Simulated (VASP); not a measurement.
# LaGa2Rh3 (P6/mmm) in VASP: a series of runs

The runs below take LaGa2Rh3 through single point, with PBEsol.

All numbers are computed with VASP 6.6.1; they aren't measurements. Logs are shortened: lines on timing, memory, paths and dates and some standing lists are left out, and cuts for length are marked.

### 1 The cell of the first run

The structure is hexagonal, space group P6/mmm (No. 191). Conventional cell: a = 5.612 Å, b = 5.612 Å, c = 3.773 Å, α = 90.00°, β = 90.00°, γ = 120.00°. Within 3.3 Å of Ga (site symmetry -6m2) lie 6 Rh at 2.49 Å and 3 Ga at 3.24 Å and 3 La at 3.24 Å. Within 4.3 Å of La (site symmetry 6/mmm) lie 6 Ga at 3.24 Å and 12 Rh at 3.38 Å and 2 La at 3.77 Å. Within 3.4 Å of Rh (site symmetry mmm) lie 4 Ga at 2.49 Å and 4 Rh at 2.81 Å and 4 La at 3.38 Å.

### 2 Single point, PBEsol

File INCAR:

```
SYSTEM = LaGa2Rh3
PREC = Accurate ; ENCUT = 570
EDIFF = 1E-6 ; ISMEAR = 0
SIGMA = 0.05 ; LREAL = .False.
LASPH = .True. ; NELM = 300
ALGO = All ; ISIF = 2
LWAVE = .False. ; LCHARG = .False.
GGA = PS ; NBANDS = 138
GGA_COMPAT = .False. ; LMAXMIX = 6
ISEARCH = 1 ; KPAR = 4
```

File KPOINTS:

```
regular mesh
0
Gamma
  3 3 3
  0 0 0
```

File POSCAR:

```
LaGa2Rh3
1.0
   -2.8061438381     -4.8603837009      3.7732808730
    5.6122876762      0.0000000000      3.7732808730
   -2.8061438381      4.8603837009      3.7732808730
Ga La Rh
6 3 9
Direct
    0.6666666667      0.3333333333      1.0000000000
    1.0000000000      0.6666666667      0.3333333333
    0.3333333333      0.0000000000      0.6666666667
    1.0000000000      0.3333333333      0.6666666667
    0.3333333333      0.6666666667      0.0000000000
    0.6666666667      1.0000000000      0.3333333333
    1.0000000000      0.0000000000      1.0000000000
    0.3333333333      0.3333333333      0.3333333333
    0.6666666667      0.6666666667      0.6666666667
    1.0000000000      0.0000000000      0.5000000000
    0.3333333333      0.3333333333      0.8333333333
    0.6666666667      0.6666666667      0.1666666667
    0.8333333333      0.3333333333      0.3333333333
    0.1666666667      0.6666666667      0.6666666667
    0.5000000000      0.0000000000      0.0000000000
    0.6666666667      0.1666666667      0.6666666667
    1.0000000000      0.5000000000      0.0000000000
    0.3333333333      0.8333333333      0.3333333333
```

Potentials or basis: VASP PAW PBE potentials, release 64 (Ga_d, La, Rh_pv).

Started as:

```sh
cat potpaw_PBE.64/Ga_d/POTCAR potpaw_PBE.64/La/POTCAR potpaw_PBE.64/Rh_pv/POTCAR > POTCAR
mpirun -np 4 vasp_std > vasp.out
```

OUTCAR:

```text
SYSTEM = LaGa2Rh3
   PREC = Accurate
   ENCUT = 570
   EDIFF = 1E-6
   ISMEAR = 0
   LREAL = .False.
   LASPH = .True.
   NELM = 300
   ISIF = 2
   GGA = PS

 ion  position               nearest neighbor table
   1  0.667  0.333  0.000-  16 2.49  13 2.49  17 2.49  15 2.49  11 2.49  12 2.49   7 3.24   8 3.24
                             9 3.24
   2  0.000  0.667  0.333-  18 2.49  12 2.49  17 2.49  10 2.49  13 2.49  14 2.49   7 3.24   9 3.24
                             8 3.24
   3  0.333  0.000  0.667-  11 2.49  14 2.49  10 2.49  15 2.49  16 2.49  18 2.49   7 3.24   8 3.24
                             9 3.24
   4  0.000  0.333  0.667-  16 2.49  11 2.49  17 2.49  10 2.49  13 2.49  14 2.49   7 3.24   8 3.24
                             9 3.24
   5  0.333  0.667  0.000-  18 2.49  14 2.49  17 2.49  15 2.49  11 2.49  12 2.49   7 3.24   9 3.24
                             8 3.24
   6  0.667  0.000  0.333-  12 2.49  13 2.49  10 2.49  15 2.49  16 2.49  18 2.49   7 3.24   8 3.24
                             9 3.24
   7  0.000  0.000  0.000-   3 3.24   6 3.24   1 3.24   4 3.24   5 3.24   2 3.24  11 3.38  12 3.38
                            13 3.38  14 3.38  16 3.38  18 3.38  10 3.38  15 3.38  10 3.38  15 3.38
   8  0.333  0.333  0.333-   1 3.24   4 3.24   3 3.24   2 3.24   5 3.24   6 3.24  10 3.38  15 3.38
                            17 3.38  11 3.38  13 3.38  11 3.38  13 3.38  18 3.38  18 3.38  12 3.38
   9  0.667  0.667  0.667-   2 3.24   5 3.24   3 3.24   4 3.24   1 3.24   6 3.24  10 3.38  15 3.38
[... 5 lines left out ...]
  12  0.667  0.667  0.167-   2 2.49   6 2.49   5 2.49   1 2.49  17 2.81  18 2.81  13 2.81  15 2.81
                             7 3.38   9 3.38   9 3.38   8 3.38
  13  0.833  0.333  0.333-   1 2.49   6 2.49   4 2.49   2 2.49  16 2.81  17 2.81  10 2.81  12 2.81
                             7 3.38   8 3.38   8 3.38   9 3.38
  14  0.167  0.667  0.667-   3 2.49   5 2.49   4 2.49   2 2.49  17 2.81  18 2.81  10 2.81  11 2.81
                             7 3.38   9 3.38   9 3.38   8 3.38
  15  0.500  0.000  0.000-   1 2.49   3 2.49   5 2.49   6 2.49  16 2.81  18 2.81  11 2.81  12 2.81
                             8 3.38   9 3.38   7 3.38   7 3.38
  16  0.667  0.167  0.667-   1 2.49   4 2.49   3 2.49   6 2.49  10 2.81  11 2.81  13 2.81  15 2.81
                             7 3.38   9 3.38   9 3.38   8 3.38
  17  0.000  0.500  0.000-   1 2.49   2 2.49   4 2.49   5 2.49  11 2.81  12 2.81  13 2.81  14 2.81
                             8 3.38   9 3.38   7 3.38   7 3.38
  18  0.333  0.833  0.333-   2 2.49   5 2.49   3 2.49   6 2.49  10 2.81  12 2.81  14 2.81  15 2.81
                             7 3.38   8 3.38   8 3.38   9 3.38

  LATTYP: Found a trigonal (rhomboedric) cell.
 ALAT       =     6.7627968701
 COS(alpha) =    -0.0330430525

  Lattice vectors:

 A1 = (  -2.8061438381,  -4.8603837009,   3.7732808730)
 A2 = (   5.6122876762,   0.0000000000,   3.7732808730)
 A3 = (  -2.8061438381,   4.8603837009,   3.7732808730)

Analysis of symmetry for initial positions (statically):
=====================================================================
 Subroutine PRICEL returns following result:

  LATTYP: Found a hexagonal cell.
 ALAT       =     5.6122876762
 C/A-ratio  =     0.6723249217

  Lattice vectors:

 A1 = (  -2.8061438381,  -4.8603837009,  -0.0000000008)
 A2 = (   5.6122876762,   0.0000000000,   0.0000000004)
 A3 = (   0.0000000000,   0.0000000000,   3.7732808726)

   3 primitive cells build up your supercell.

 Routine SETGRP: Setting up the symmetry group for a
 trigonal (rhombohedral) supercell.

 Subroutine GETGRP returns: Found 12 space group operations
 (whereof 12 operations were pure point group operations)
 out of a pool of 12 trial point group operations.

The static configuration has the point symmetry D_3d.

Analysis of symmetry for dynamics (positions and initial velocities):
=====================================================================
 Subroutine PRICEL returns following result:

  LATTYP: Found a hexagonal cell.
 ALAT       =     5.6122876762
 C/A-ratio  =     0.6723249217

  Lattice vectors:

 A1 = (  -2.8061438381,  -4.8603837009,  -0.0000000008)
 A2 = (   5.6122876762,   0.0000000000,   0.0000000004)
 A3 = (   0.0000000000,   0.0000000000,   3.7732808726)

   3 primitive cells build up your supercell.

 Routine SETGRP: Setting up the symmetry group for a
 trigonal (rhombohedral) supercell.

 Subroutine GETGRP returns: Found 12 space group operations
 (whereof 12 operations were pure point group operations)
 out of a pool of 12 trial point group operations.

The dynamic configuration has the point symmetry D_3d.

 Subroutine INISYM returns: Found 12 space group operations
[... 36 lines left out ...]
 KPOINTS: regular mesh

Automatic generation of k-mesh.
 Grid dimensions read from file:
 generate k-points for:    3    3    3

 Generating k-lattice:

  Cartesian coordinates                     Fractional coordinates (reciprocal lattice)
    -0.019797829 -0.034290846  0.029446817     0.333333333 -0.000000000  0.000000000
     0.039595658  0.000000000  0.029446817    -0.000000000  0.333333333 -0.000000000
    -0.019797829  0.034290846  0.029446817     0.000000000 -0.000000000  0.333333333

  Length of vectors
     0.049345021  0.049345021  0.049345021

  Shift w.r.t. Gamma in fractional coordinates (k-lattice)
     0.000000000  0.000000000  0.000000000

 Subroutine IBZKPT returns following result:
 ===========================================

 Found      6 irreducible k-points:

 Following reciprocal coordinates:
            Coordinates               Weight
  0.000000  0.000000  0.000000      1.000000
  0.333333  0.000000 -0.000000      6.000000
  0.333333  0.333333 -0.000000      6.000000
 -0.333333  0.333333  0.000000      6.000000
  0.333333  0.333333  0.333333      2.000000
 -0.333333  0.333333  0.333333      6.000000
   k-points           NKPTS =      6   k-points in BZ     NKDIM =      6   number of bands    NBANDS=    138
   number of dos      NEDOS =    301   number of ions     NIONS =     18
   total plane-waves  NPLWV = 157464
   dimension x,y,z NGX =    54 NGY =   54 NGZ =   54
   dimension x,y,z NGXF=   108 NGYF=  108 NGZF=  108
   ions per type =               6   3   9
   NGX,Y,Z   is equivalent  to a cutoff of  13.27, 13.27, 13.27 a.u.
   NGXF,Y,Z  is equivalent  to a cutoff of  26.55, 26.55, 26.55 a.u.
 SYSTEM =  LaGa2Rh3
   PREC   = accura    normal or accurate (medium, high low for compatibility)
   ISTART =      0    job   : 0-new  1-cont  2-samecut
   ICHARG =      2    charge: 1-file 2-atom 10-const
   ISPIN  =      1    spin polarized calculation?
   LNONCOLLINEAR =      F non collinear calculations
   LSORBIT =      F    spin-orbit coupling
   LASPH  =      T    aspherical Exc in radial PAW
   ENCUT  =  570.0 eV  41.89 Ry    6.47 a.u.  13.16 13.16 13.16*2*pi/ulx,y,z
   NELM   =    300;   NELMIN=  2; NELMDL= -5     # of ELM steps
   EDIFF  = 0.1E-05   stopping-criterion for ELM
   LREAL  =      F    real-space projection
   EDIFFG = 0.1E-04   stopping-criterion for IOM
   NSW    =      0    number of steps for IOM
   IBRION =     -1    ionic relax: 0-MD 1-quasi-New 2-CG
   NFREE  =      0    steps in history (QN), initial steepest desc. (CG)
   ISIF   =      2    stress and relaxation
   ISYM   =      2    0-nonsym 1-usesym 2-fastsym
   POTIM  = 0.5000    time-step for ionic-motion
   TEBEG  =    0.0;   TEEND  =   0.0 temperature during run
   PSTRESS=    0.0 pullay stress
   NELECT =     246.0000    total number of electrons
   NUPDOWN=      -1.0000    fix difference up-down
   EMIN   =  10.00;   EMAX   =-10.00  energy-range for DOS
   EFERMI =   0.00;   METHOD = LEGACY
   ISMEAR =     0;   SIGMA  =   0.05  broadening in eV -4-tet -1-fermi 0-gaus
   EFERMI_NEDOS =   21; number of points for ismear=-14 and -15
   IALGO  =     58    algorithm
   IMIX   =      4    mixing-type and parameters
     AMIX     =   0.40;   BMIX     =  1.00
     AMIX_MAG =   1.60;   BMIX_MAG =  1.00
  volume/ion in A,a.u.               =      17.15       115.76
  Fermi-wavevector in a.u.,A,eV,Ry     =   1.517643  2.867929 31.337480  2.303240
  Thomas-Fermi vector in A             =   2.626871
   LORBIT       =      0    0 simple, 1 ext, 2 COOP (PROOUT), +10 PAW based schemes
   GGA     = PS    functional components
   LHFCALC =     F    Hartree Fock is set to
   AEXX    =    0.0000 exact exchange contribution
   IVDW    =     0    specifies the selected vdW correction
   LEPSILON=     F    determine dielectric tensor
   LRPA    =     F    only Hartree local field effects (RPA)
 non-spin polarized calculation
 Gauss-broadening in eV      SIGMA  =   0.05
  energy-cutoff  :      570.00
  volume of cell :      308.78
 maximum number of plane-waves:      9551
 NGX is ok and might be reduce to    54
   NGX = 27   NGY = 27   NGZ = 27

 number of electron     245.9999916 magnetization

 Free energy of the ion-electron system (eV)
  ---------------------------------------------------
  ext. energy  EPLUGINS =         0.00000000
  ---------------------------------------------------
  free energy    TOTEN  =      -123.87102953 eV

  energy without entropy =     -123.85682938  energy(sigma->0) =     -123.86392946

 E-fermi :   9.3809     XC(G=0): -12.4420

 val. band max:        9.3502299421   @ k =  -0.3333   0.3333   0.3333
 cond. band min:       9.3889552917   @ k =   0.3333   0.0000  -0.0000
 fundamental gap:      0.0387253496
 Fermi energy:         9.3808541868

 k-point     1 :       0.0000    0.0000    0.0000
  band No.  band energies     occupation
      1     -36.8474      2.00000
      2     -36.6984      2.00000
      3     -36.6984      2.00000
      4     -36.6984      2.00000
      5     -36.6984      2.00000
      6     -36.6161      2.00000
[... 817 lines left out ...]
    134      11.3325      0.00000
    135      11.4537      0.00000
 [bands above 135 left out]

------------------------ aborting loop because EDIFF is reached ----------------------------------------

  FORCE on cell =-STRESS in cart. coord.  units (eV):
  Direction    XX          YY          ZZ          XY          YZ          ZX
  --------------------------------------------------------------------------------------
  -------------------------------------------------------------------------------------
  Total       -1.2498553     -1.2498553      3.0256352      0.0000000      0.0000000      0.0000000
  in kB       -6.4851415     -6.4851415     15.6991550      0.0000000      0.0000000      0.0000000
  external PRESSURE =       0.9096240 kB  Pullay stress =       0.0000000 kB

 VOLUME and BASIS-vectors are now :
 -----------------------------------------------------------------------------
  energy-cutoff  :      570.00
  volume of cell :      308.78
      direct lattice vectors                 reciprocal lattice vectors
    -2.806143838 -4.860383701  3.773280873    -0.059393487 -0.102872537  0.088340451
     5.612287676  0.000000000  3.773280873     0.118786973  0.000000000  0.088340451
    -2.806143838  4.860383701  3.773280873    -0.059393487  0.102872537  0.088340451

 POSITION                                       TOTAL-FORCE (eV/Angst)
 -----------------------------------------------------------------------------------
     -0.00000     -3.24026      3.77328        -0.000000     -0.000000      0.000000
      2.80614      1.62013      3.77328         0.000000      0.000000     -0.000000
     -2.80614      1.62013      3.77328        -0.000000      0.000000      0.000000
     -0.00000      3.24026      3.77328         0.000000      0.000000      0.000000
      2.80614     -1.62013      3.77328         0.000000      0.000000      0.000000
     -2.80614     -1.62013      3.77328         0.000000      0.000000     -0.000000
[... 10 lines left out ...]
      2.80614      0.00000      1.88664        -0.000000     -0.000000     -0.000000
      2.80614      0.00000      5.65992        -0.000000     -0.000000     -0.000000
 -----------------------------------------------------------------------------------
    total drift:                                0.000000     -0.000000      0.000000

  FREE ENERGIE OF THE ION-ELECTRON SYSTEM (eV)
  ---------------------------------------------------
  free  energy   TOTEN  =      -123.8710295337 eV

  energy  without entropy=     -123.8568291956  energy(sigma->0) =     -123.86392936
```

Wall time 7.2 min (4 MPI ranks of Intel Xeon Platinum 8488C (Sapphire Rapids), shared host); peak memory 0.79 GiB.

Results:

| Property | Result |
| --- | --- |
| Free energy | -123.8710 eV |
| Pressure | 0.1 GPa |
| Band gap on the k mesh | zero (bands 123 and 124 overlap by 0.45 eV) |

Stress tensor (GPa, compression positive):
```
-0.65  0.00  0.00
 0.00 -0.65  0.00
 0.00  0.00  1.57
```

Caveat: the PAW data sets were made with another functional, which shifts forces and pressure a little; spin-orbit coupling is left out, which moves the levels of the heavy elements.

### 3 Single point, PBEsol

File INCAR:

```
SYSTEM = LaGa2Rh3
  PREC = Accurate
  ENCUT = 570
  EDIFF = 1E-6
  ISMEAR = 0
  SIGMA = 0.05
  LREAL = .False.
  LASPH = .True.
  NELM = 300
  ALGO = All
  ISIF = 2
  LWAVE = .False.
  LCHARG = .True.
  GGA = PS
  LVHAR = .True.
  NBANDS = 50
  GGA_COMPAT = .False.
  LMAXMIX = 6
  ISEARCH = 1
  KPAR = 4
```

File KPOINTS:

```
regular mesh
0
Gamma
  6 6 8
  0 0 0
```

File POSCAR:

```
LaGa2Rh3
1.0
    5.6122876762      0.0000000000      0.0000000000
   -2.8061438381      4.8603837009      0.0000000000
    0.0000000000      0.0000000000      3.7732808730
Ga La Rh
2 1 3
Direct
    0.6666666667      0.3333333333      0.0000000000
    0.3333333333      0.6666666667      0.0000000000
    0.0000000000      0.0000000000      0.0000000000
    0.0000000000      0.5000000000      0.5000000000
    0.5000000000      0.5000000000      0.5000000000
    0.5000000000      0.0000000000      0.5000000000
```

Potentials or basis: VASP PAW PBE potentials, release 64 (Ga_d, La, Rh_pv).

Started as:

```sh
cat potpaw_PBE.64/Ga_d/POTCAR potpaw_PBE.64/La/POTCAR potpaw_PBE.64/Rh_pv/POTCAR > POTCAR
mpirun -np 4 vasp_std > vasp.out
```

Wall time 2.6 min (4 MPI ranks of Intel Xeon Platinum 8259CL at 2.50GHz (Skylake/Cascade Lake), shared host); peak memory 0.55 GiB.

It converged, with:

```yaml
Free_energy: -41.2622 eV
Pressure: 0.1 GPa
Band_gap_on_the_k_mesh: zero (bands 41 and 42 overlap by 1.80 eV)
```

Stress tensor (GPa, compression positive):
```
0.03 0.00 0.00
0.00 0.03 0.00
0.00 0.00 0.20
```

Levels at points of the mesh, in eV from the Fermi level:
| k point | band 39 | band 40 | band 41 | band 42 | band 43 | band 44 |
| --- | --- | --- | --- | --- | --- | --- |
| (0.00, 0.00, 0.00) | -0.80 | 0.87 | 1.07 | 1.07 | 1.18 | 1.60 |
| (0.50, 0.00, 0.00) | -1.13 | -0.87 | -0.75 | 0.97 | 1.43 | 2.12 |
| (0.00, 0.00, 0.50) | -0.94 | -0.71 | -0.71 | -0.58 | -0.19 | -0.19 |
| (0.50, 0.00, 0.50) | -1.13 | -1.00 | -0.88 | -0.68 | 0.09 | 1.81 |

Caveat: the PAW data sets were made with another functional, which shifts forces and pressure a little; spin-orbit coupling is left out, which moves the levels of the heavy elements.

The gap in the log of VASP goes by the Fermi energy; the results here count the filled bands.